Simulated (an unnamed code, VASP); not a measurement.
## Hf (Hafnium) in two plane-wave programs

Wanted: the spread between two codes on one cell, functional and k mesh. The cell is a member of a volume series, scaled by 1.02 from a relaxed one, so a pressure remains.

Main program and level: unnamed code; plane waves, with VASP 6.6.1 beside it; single point at r2SCAN with rVV10 and electric field gradients at r2SCAN with rVV10.

## (1) Set-up

The structure is hexagonal, space group P6_3/mmc (No. 194). Conventional cell: a = 3.208 Å, b = 3.208 Å, c = 5.055 Å, α = 90.00°, β = 90.00°, γ = 120.00°. Nearest to Hf lie 12 Hf at 3.13 to 3.21 Å.

Structure file:

```xyz
2
Lattice="3.2075 0.0000 0.0000 -1.6038 2.7778 0.0000 0.0000 0.0000 5.0553" Properties=species:S:1:pos:R:3 pbc="T T T"
Hf    0.0000    1.8519    1.2638
Hf    1.6038    0.9259    3.7915
```

## (2) VASP: single point, r2SCAN with rVV10

With cell and atoms fixed, the geometry can't cause a difference; cores, projectors, grids and the points listed under the comparison can.

Lines of VASP's logs that name or quote its potential files are left out.

The input, INCAR:

```
SYSTEM = Hf
PREC = Accurate
ENCUT = 400
EDIFF = 1E-06
NELM = 100
ISMEAR = 1
SIGMA = 0.2
LREAL = .FALSE.
ALGO = Normal
METAGGA = R2SCAN
LUSE_VDW = .TRUE.
IVDW_NL = 2
BPARAM = 11.95
CPARAM = 0.0093
LASPH = .TRUE.
NBANDS = 16
LORBIT = 11
LWAVE = .FALSE.
LCHARG = .FALSE.
KPAR = 2
ISIF = 2
```

The input, POSCAR:

```
Hf
1.0
    3.2075289826      0.0000000000      0.0000000000
   -1.6037644913      2.7778015823      0.0000000000
    0.0000000000      0.0000000000      5.0553404943
Hf
2
Direct
    0.3333333333      0.6666666667      0.2500000000
    0.6666666667      0.3333333333      0.7500000000
```

The input, KPOINTS:

```
Automatic mesh
0
Gamma
8 8 5
0 0 0
```

The projector-augmented-wave data sets are Hf_pv (PBE family, release 64).

Command:

```bash
mpirun -np 2 vasp_std
```

Numbers of over 12 decimals in the logs are rounded to 6 here.

What it wrote:

```text
[banner, memory and clock lines left out]
running    2 mpi-ranks, on    1 nodes
 distrk:  each k-point on    1 cores,    2 groups
 distr:  one band on    1 cores,    1 groups

 POSCAR found type information on POSCAR Hf
 POSCAR found :  1 types and       2 ions
|                                                                             |
|               ----> ADVICE to this user running VASP <----                  |
|                                                                             |
|     You have switched on vdW-DFT.                                           |
|     This routine was written and supplied by Jiri Klimes. We recommend      |
|     that you carefully read and cite the following publications:            |
|       J. Klimes, D.R. Bowler, A. Michelides                                 |
|          J. Phys.: Cond Matt. 22 022201 (2010)                              |
|       J. Klimes, D.R. Bowler, A. Michelides                                 |
|          Phys. Rev. B. 83, 195131 (2011)                                    |
|     and references therein.                                                 |
|                                                                             |

|                                                                             |
|               ----> ADVICE to this user running VASP <----                  |
|                                                                             |
|     You enforced a specific xc type in the INCAR file but a different       |
|     [... a line on the potential file left out ...]
|     I HOPE YOU KNOW WHAT YOU ARE DOING!                                     |
|                                                                             |

 LDA part: xc-table for (None), standard interpolation
 POSCAR, INCAR and KPOINTS ok, starting setup
 FFT: planning ... GRIDC
 FFT: planning ... GRID_SOFT
 FFT: planning ... GRID
 WAVECAR not read
 entering main loop
       N       E                     dE             d eps       ncg     rms          rms(c)
Total rVV10 correction in eV:      0.3937676    22.5152500
Total rVV10 correction in eV:      0.3937676    22.5152500
DAV:   1    -0.298701422200E+02   -0.29870E+02   -0.10526E+04   960   0.102E+03
DAV:   2    -0.940767897621E+02   -0.64207E+02   -0.62590E+02  1288   0.233E+02
DAV:   3    -0.956731394252E+02   -0.15963E+01   -0.15926E+01  1256   0.267E+01
DAV:   4    -0.956876101411E+02   -0.14471E-01   -0.14448E-01  1232   0.313E+00
DAV:   5    -0.956878206339E+02   -0.21049E-03   -0.21048E-03  1272   0.313E-01    0.713E+01
Total rVV10 correction in eV:      0.3722169    22.5152503
Total rVV10 correction in eV:      0.3722169    22.5152503
DAV:   6    -0.900022300110E+02    0.56856E+01   -0.10379E+00  1096   0.853E+00    0.412E+01
Total rVV10 correction in eV:      0.3520612    22.5152503
Total rVV10 correction in eV:      0.3520612    22.5152503
DAV:   7    -0.899545946052E+02    0.47635E-01   -0.76937E-01  1200   0.646E+00    0.410E+00
Total rVV10 correction in eV:      0.3531497    22.5152503
Total rVV10 correction in eV:      0.3531497    22.5152503
DAV:   8    -0.899563527701E+02   -0.17582E-02   -0.23335E-02  1192   0.106E+00    0.152E+00
Total rVV10 correction in eV:      0.3548115    22.5152503
Total rVV10 correction in eV:      0.3548115    22.5152503
DAV:   9    -0.899546584346E+02    0.16943E-02   -0.79596E-03  1176   0.598E-01    0.200E-01
Total rVV10 correction in eV:      0.3547121    22.5152503
Total rVV10 correction in eV:      0.3547121    22.5152503
DAV:  10    -0.899546499279E+02    0.85067E-05   -0.24104E-04  1216   0.135E-01    0.130E-01
Total rVV10 correction in eV:      0.3546911    22.5152503
Total rVV10 correction in eV:      0.3546911    22.5152503
DAV:  11    -0.899546481433E+02    0.17845E-05   -0.14495E-05  1240   0.304E-02    0.677E-03
Total rVV10 correction in eV:      0.3547070    22.5152503
Total rVV10 correction in eV:      0.3547070    22.5152503
DAV:  12    -0.899546481741E+02   -0.30809E-07   -0.40665E-07   840   0.456E-03
Total rVV10 correction in eV:      0.3547084    22.5152503
Total rVV10 correction in eV:      0.3547084    22.5152503
Total rVV10 correction in eV:      0.3547087    22.5152503
Total rVV10 correction in eV:      0.3547087    22.5152503
   1 F= -.89954648E+02 E0= -.89958166E+02  d E =0.105528E-01
```

OUTCAR, selected parts (step 2):

```text
ion  position               nearest neighbor table
   1  0.333  0.667  0.250-   2 3.13   2 3.13   2 3.13   2 3.13   2 3.13   2 3.13
   2  0.667  0.333  0.750-   1 3.13   1 3.13   1 3.13   1 3.13   1 3.13   1 3.13

  LATTYP: Found a hexagonal cell.
 ALAT       =     3.2075289826
 C/A-ratio  =     1.5760856790

 Subroutine GETGRP returns: Found 24 space group operations
 (whereof 12 operations were pure point group operations)

The static configuration has the point symmetry D_3d.
 The point group associated with its full space group is D_6h.

 Found     30 irreducible k-points:

   k-points           NKPTS =     30   k-points in BZ     NKDIM =     30   number of bands    NBANDS=     16

   dimension x,y,z NGX =    24 NGY =   24 NGZ =   36
   dimension x,y,z NGXF=    48 NGYF=   48 NGZF=   72

   ENCUT  =  400.0 eV  29.40 Ry    5.42 a.u.   5.23  5.23  8.24*2*pi/ulx,y,z

   NELECT =      20.0000    total number of electrons

 k-points in reciprocal lattice and weights: Automatic mesh
   0.00000000  0.00000000  0.00000000       0.003
   0.12500000 -0.00000000  0.00000000       0.019
   0.25000000 -0.00000000  0.00000000       0.019
   0.37500000  0.00000000  0.00000000       0.019
   0.50000000 -0.00000000  0.00000000       0.009
   0.12500000  0.12500000  0.00000000       0.019
   0.25000000  0.12500000  0.00000000       0.038
   0.37500000  0.12500000  0.00000000       0.038
   0.25000000  0.25000000  0.00000000       0.019
[...]
0.25000000  0.25000000  0.40000000       0.038
   0.37500000  0.25000000  0.40000000       0.038

 average (electrostatic) potential at core
       1 -43.1898       2 -43.1898

 E-fermi :   4.7868

 k-point     1 :       0.0000    0.0000    0.0000
  band No.  band energies     occupation
    ...
      4     -26.5886      2.00000
      5     -26.5792      2.00000
      6     -26.5792      2.00000
      7      -2.9678      2.00000
      8       0.9551      2.00000
      9       5.1768     -0.01875
     10       6.0998     -0.00000
     11       6.0998     -0.00000
     12       6.4427     -0.00000
     13       6.9761     -0.00000
    ...

 k-point     2 :       0.1250   -0.0000    0.0000
  band No.  band energies     occupation
    ...
      5     -26.6075      2.00000
      6     -26.5902      2.00000
      7      -2.4910      2.00000
      8       1.4060      2.00000
      9       4.6535      1.89555
     10       5.2097     -0.01086
     11       6.4733     -0.00000
     12       6.5519     -0.00000
     13       7.1011     -0.00000
     14       7.1160     -0.00000
    ...

 k-point     3 :       0.2500   -0.0000    0.0000
  band No.  band energies     occupation
    ...
      6     -26.6200      2.00000
      7      -1.2150      2.00000
      8       2.3178      2.00000
      9       3.6173      2.00000
     10       4.2146      2.00040
     11       5.7492     -0.00000
     12       6.3773     -0.00000
     13       6.4876     -0.00000
     14       7.8505     -0.00000
     15       8.1320     -0.00000
    ...

  Total       -0.6202995     -0.6202995     -0.6712145      0.0000000      0.0000000      0.0000000
  in kB      -22.0642800    -22.0642800    -23.8753481      0.0000000      0.0000000      0.0000000
  external PRESSURE =     -22.6679693 kB  Pullay stress =       0.0000000 kB

  energy-cutoff  :      400.00
  volume of cell :       45.04
      direct lattice vectors                 reciprocal lattice vectors
     3.207528983  0.000000000  0.000000000     0.311766474  0.179998457  0.000000000
    -1.603764491  2.777801582  0.000000000     0.000000000  0.359996915  0.000000000
     0.000000000  0.000000000  5.055340494     0.000000000  0.000000000  0.197810613

 POSITION                                       TOTAL-FORCE (eV/Angst)
 -----------------------------------------------------------------------------------
     -0.00000      1.85187      1.26384        -0.000000     -0.000000      0.000000
      1.60376      0.92593      3.79151         0.000000      0.000000      0.000000
 -----------------------------------------------------------------------------------
    total drift:                               -0.000000      0.000000     -0.000000

  FREE ENERGIE OF THE ION-ELECTRON SYSTEM (eV)
  ---------------------------------------------------
  free  energy   TOTEN  =       -89.9546481741 eV

  energy  without entropy=      -89.9652009964  energy(sigma->0) =      -89.95816578

 total charge
# of ion       s       p       d       tot
------------------------------------------
    1        0.401   6.422   1.500   8.323
    2        0.401   6.422   1.500   8.323
--------------------------------------------------
tot          0.802  12.844   3.000  16.646

[... 3 further parts left out ...]
```

Harder data sets than Hf_pv exist (the GW ones), and pressures, volumes and forces can shift noticeably with them. The scan keeps the cell's shape and the fractional positions fixed.

## (3) the unnamed code: single point, r2SCAN with rVV10

The unnamed code runs on its default PAW (the set named soft_2) files.

The same cell, functional, mesh and smearing now go to the unnamed code, which takes its cutoff from its data sets.

The input, input.yaml:

```yaml
crystal:
  lattice:
    - [3.2075289826, 0.0, 0.0]
    - [-1.6037644913, 2.7778015823, 0.0]
    - [0.0, 0.0, 5.0553404943]
  atoms:
    - { symbol: Hf, position: [0.3333333333, 0.6666666667, 0.25] }
    - { symbol: Hf, position: [0.6666666667, 0.3333333333, 0.75] }
hamiltonian:
  xc: r2scan
  pseudopotentials: { kind: paw }
  dispersion: rvv10
kpoints:
  mp_grid: { grid: [8, 8, 5] }
scf:
  occupations: { method: methfessel_paxton, width: 0.2 }
  n_extra_bands: 4
output:
  forces: true
  stress: true
  eigenvalues: true
```

Command:

```bash
dft run input.yaml --threads 2 --pin off --max-ram 4608MiB --backend cpu --events-out ev --progress --plain --runs-dir out
```

What it wrote:

```text
scf.n_extra_bands = 4 over 26 filled bands (N_el = 52.0): the run solves 30 bands
Engine: dft, aarch64-unknown-linux-gnu
Pseudopotentials: kind: paw
Pseudopotential: Hf, paw, valence charge 26, recommended cutoff 500 eV (meta_gga), Hf.paw
Functional definition: r2SCAN+rVV10
  parameter k0 = 0.174
  parameter k1 = 0.065
  parameter a1 = 4.9479
  exchange = r2scan_x(k0 = k0, k1 = k1, a1 = a1)
  correlation = r2scan_c + rvv10(11.95, 0.0093)
Crystal: 2 atoms, lattice volume = 45.042 Å³
Basis set: ecut = 500 eV, 1117 PW (Γ), exchange–correlation on 108×108×180 points (64 copies of the dense FFT grid, shifted against one another)
Bands: 30, of which v1, the nominal top of the filled ones, is band 26 counted from 1 (25 counted from 0)
Symmetry: 24 space group operations
Space group: P63/mmc (ITA 194), of the structure as read, at distance tolerance 3.6e-5 Å
k-points: 30 of 320
Non-local potential: Hf, projectors of the file, l = 0: 3, l = 1: 2, l = 2: 2, l = 3: 3
PAW form: soft (Blöchl's): semilocal exchange-correlation on the pseudo side does not see the compensation charge
rVV10 density: all electrons in the spheres
PAW frozen core: Hf, regenerated for the run's functional (the file was generated under x = pbe(κ = 0.804, μ = 0.219515), c = pbe(β = 0.066725))
PAW one-centre angular grid: Hf, 974 points (default); XC on 160 Gauss nodes
Initial density: superposition of atomic densities (neutral atoms: chi_scale 0, normalization atom), corrected by the library's trained network
Initial wavefunctions: pseudopotential atomic-orbital guess
Functional: x = r2scan, c = r2scan + rvv10(b = 11.95, C = 0.0093); τ floored in thin density (d = 2e-4 eV/Å³)
SCF iter   1: F=—  HF=-31460.524105 eV  |F-HF|=—  |Δ(HF+E_count)|=         —  Δρ=8.76e-3  dr2=1.80e-2  dr2_τ=3.56e-2  ethr=1.77e-3  ⟨swp⟩=3.5  Hψ=2783  notcnv=0
preconditioner: auto → Kerker (q_TF=auto, 2.794 Å⁻¹)  [metal: Δε(μ)=0.125 eV  Ē_g=17.307 eV  σ=0.200 eV  W_gap=0.50  n_scr=22 (ndim 8)  ℏωp=38.3 eV  f_vac=0.000  D(μ)=0.59/eV (n_scr^D=2)]
SCF iter   2: F=—  HF=-31460.540514 eV  |F-HF|=—  |Δ(HF+E_count)|=   1.64e-2  S|Δr|=    0.00e0  Δρ=4.42e-3  dr2=6.28e-3  dr2_τ=1.56e-3  ethr=3.47e-5  ⟨swp⟩=2.6  Hψ=2164  notcnv=0
preconditioner: auto → Resta (q_TF=auto, 2.794 Å⁻¹)  ε∞=6.1  [insulator: Δε(μ)=0.135 eV  Ē_g=17.030 eV  σ=0.200 eV  W_gap=0.53  n_scr=22 (ndim 8)  ℏωp=38.3 eV  f_vac=0.000  D(μ)=0.50/eV (n_scr^D=2)  ε∞_Penn≈6.1]
SCF iter   3: F=—  HF=-31460.540789 eV  |F-HF|=—  |Δ(HF+E_count)|=   2.75e-4  S|Δr|=    0.00e0  Δρ=3.35e-3  dr2=3.43e-3  dr2_τ=2.67e-4  ethr=1.21e-5  ⟨swp⟩=2.0  Hψ=1318  notcnv=0  defer=1
SCF iter   4: F=—  HF=-31460.542149 eV  |F-HF|=—  |Δ(HF+E_count)|=   1.36e-3  S|Δr|=    0.00e0  Δρ=2.20e-4  dr2=1.34e-5  dr2_τ=1.50e-5  ethr=6.60e-6  ⟨swp⟩=2.0  Hψ=1615  notcnv=0  defer=1
SCF iter   5: F=—  HF=-31460.542162 eV  |F-HF|=—  |Δ(HF+E_count)|=   1.23e-5  S|Δr|=    0.00e0  Δρ=7.12e-5  dr2=1.83e-6  dr2_τ=1.19e-7  ethr=2.57e-8  ⟨swp⟩=2.0  Hψ=1678  notcnv=0  defer=1
SCF iter   6: F=—  HF=-31460.542162 eV  |F-HF|=—  |Δ(HF+E_count)|=   4.82e-7  S|Δr|=    0.00e0  Δρ=1.75e-5  dr2=1.41e-7  dr2_τ=1.88e-8  ethr=3.52e-9  ⟨swp⟩=2.0  Hψ=1683  notcnv=0  defer=1
SCF iter   7: F=-31460.542162 eV  HF=-31460.542162 eV  |F-HF|=2.55e-9  |Δ(HF+E_count)|=   2.01e-8  S|Δr|=    0.00e0  Δρ=3.48e-6  dr2=4.21e-9  dr2_τ=1.15e-9  ethr=1.92e-10  ⟨swp⟩=4.6  Hψ=3595  notcnv=0
SCF 1 converged in 7 iterations: F = -31460.542162 eV  dr2 = 4.21e-9
  greatest PAW one-centre occupation: 0.998 electrons in one spin orbital (limit 2), on the Hf atom at site 1 (counted from 0), in its partial waves of l = 3
SCF converged after 7 iterations
Stability not checked: this state was not tested for a lower state beside it, because cold or Methfessel-Paxton smearing, or corrected tetrahedra, fill the levels in a way that the test cannot read (fill_not_monotonic; see scf.lower_state_search)
Free energy (F): -31460.542162 eV
Harris-Foulkes:  -31460.542162 eV  (|F-HF|=2.55e-9)
Internal energy: -31460.552389 eV  (E = F + TS)
E sigma→0 (E₀):  -31460.544719 eV
Entropy (-TS):   0.010226 eV (5.113 meV/atom)
Fermi energy:    19.693790 eV
Step filling:    the computed levels leave a gap of 0.0108 eV = 0.1 smearing widths at the electron count; against every level under it full and every level over it empty, smearing changes F+E_penalty+E_count by +2.781 meV and its σ→0 estimate by +0.224 meV
--- Per-component energies (eV) ---
  E_band       = 31.946038
  E_kinetic    = 847.797670
  E_local      = -10181.951469  (includes V_loc(G=0)·N_el)
  E_nonlocal   = -2497.599026
  E_hartree    = 4789.109567
  E_xc         = -560.846885
  E_vxc        = -584.936236  (∫ρ·V_xc dr)
  E_paw        = -13904.192889  (= ΣΔE_a)
  E_vpaw       = 2841.535182  (= ΣTr[D̂ρ^β])
  E_aug_tail   = -0.000002  (compensation charges beyond the density's cutoff)
  E_vtau       = 28.878968  (kinetic-family band-sum trace: ∫τ·v_τ [+ j·A + Jᵃ·Aᵃ] dr)
  E_ewald      = -9953.512398
  E_core_change = 0.643044  (= ΣΔE_core)
  E_smearing   = 0.010226  (= −TS)
  E_closure    = -0.000000  (closes the sum)
  Σ components = -31460.542162   (vs F -31460.542162, Δ=0.00e0)
--- Forces (eV/Å), atoms counted from 1 ---
  atom   1  Hf    -0.00000000    -0.00000000     0.00000000
  atom   2  Hf    -0.00000000     0.00000000     0.00000000
  max |Σ_I F_I| component: 5.55e-17 eV/Å
--- Stress (GPa, compression-positive) ---
       -2.055000      -0.000000       0.000000
       -0.000000      -2.055000       0.000000
        0.000000       0.000000      -2.061120
  P = ⅓ Tr σ = -2.0570 GPa (-20.570 kbar)
--- Band table (eV; the first three rows and the last of 30) ---
  k-point 0: bands = [... 22 lower, 11.9351, 15.8416, 20.1107, 20.9745, 20.9745, 21.3186, 21.8510, 21.8510]
  k-point 1: bands = [... 22 lower, 12.3129, 15.5978, 19.7354, 20.8119, 20.8119, 20.9748, 21.5571, 21.5571]
  k-point 2: bands = [... 22 lower, 13.3417, 14.6611, 19.6023, 20.2034, 20.7615, 20.7615, 21.0520, 21.0520]
  k-point 29: bands = [... 22 lower, 17.1845, 17.5352, 18.5096, 18.5701, 19.4030, 19.4470, 22.0663, 22.9599]
```

The job ended after 10 s (2 threads of Arm Neoverse N1, shared host; peak memory 0.48 GiB).

The run ends at a pressure of -2.06 GPa.

## (4) Comparison

Known differences besides the PAW data sets themselves: VASP keeps PBE cores, the unnamed code makes them for the functional; the data sets hold 52 valence electrons in the unnamed code (default PAW (the set named soft_2) files) and 20 in VASP; the cutoff is 500 eV in the unnamed code and 400 eV in VASP. Total energies have different zeros and are not compared.

The two programs side by side:

```csv
quantity,unnamed code,VASP,difference
pressure (GPa),-2.06,-2.27,+0.21
```

(Part 1 of 2 ends here.)

[Lines on the potential files, build, host, timing and source positions are cut from VASP's logs without a mark.]

[Logs are printed without paths, hosts, clocks, repeated set-up lines and the standing remarks that a program may print on its own settings, such as how far it seeks lower states.]

[Hosts, paths, dates, database ids (printed as entryN), source tags and the programs' standing remarks are cut or masked in the printed files.]
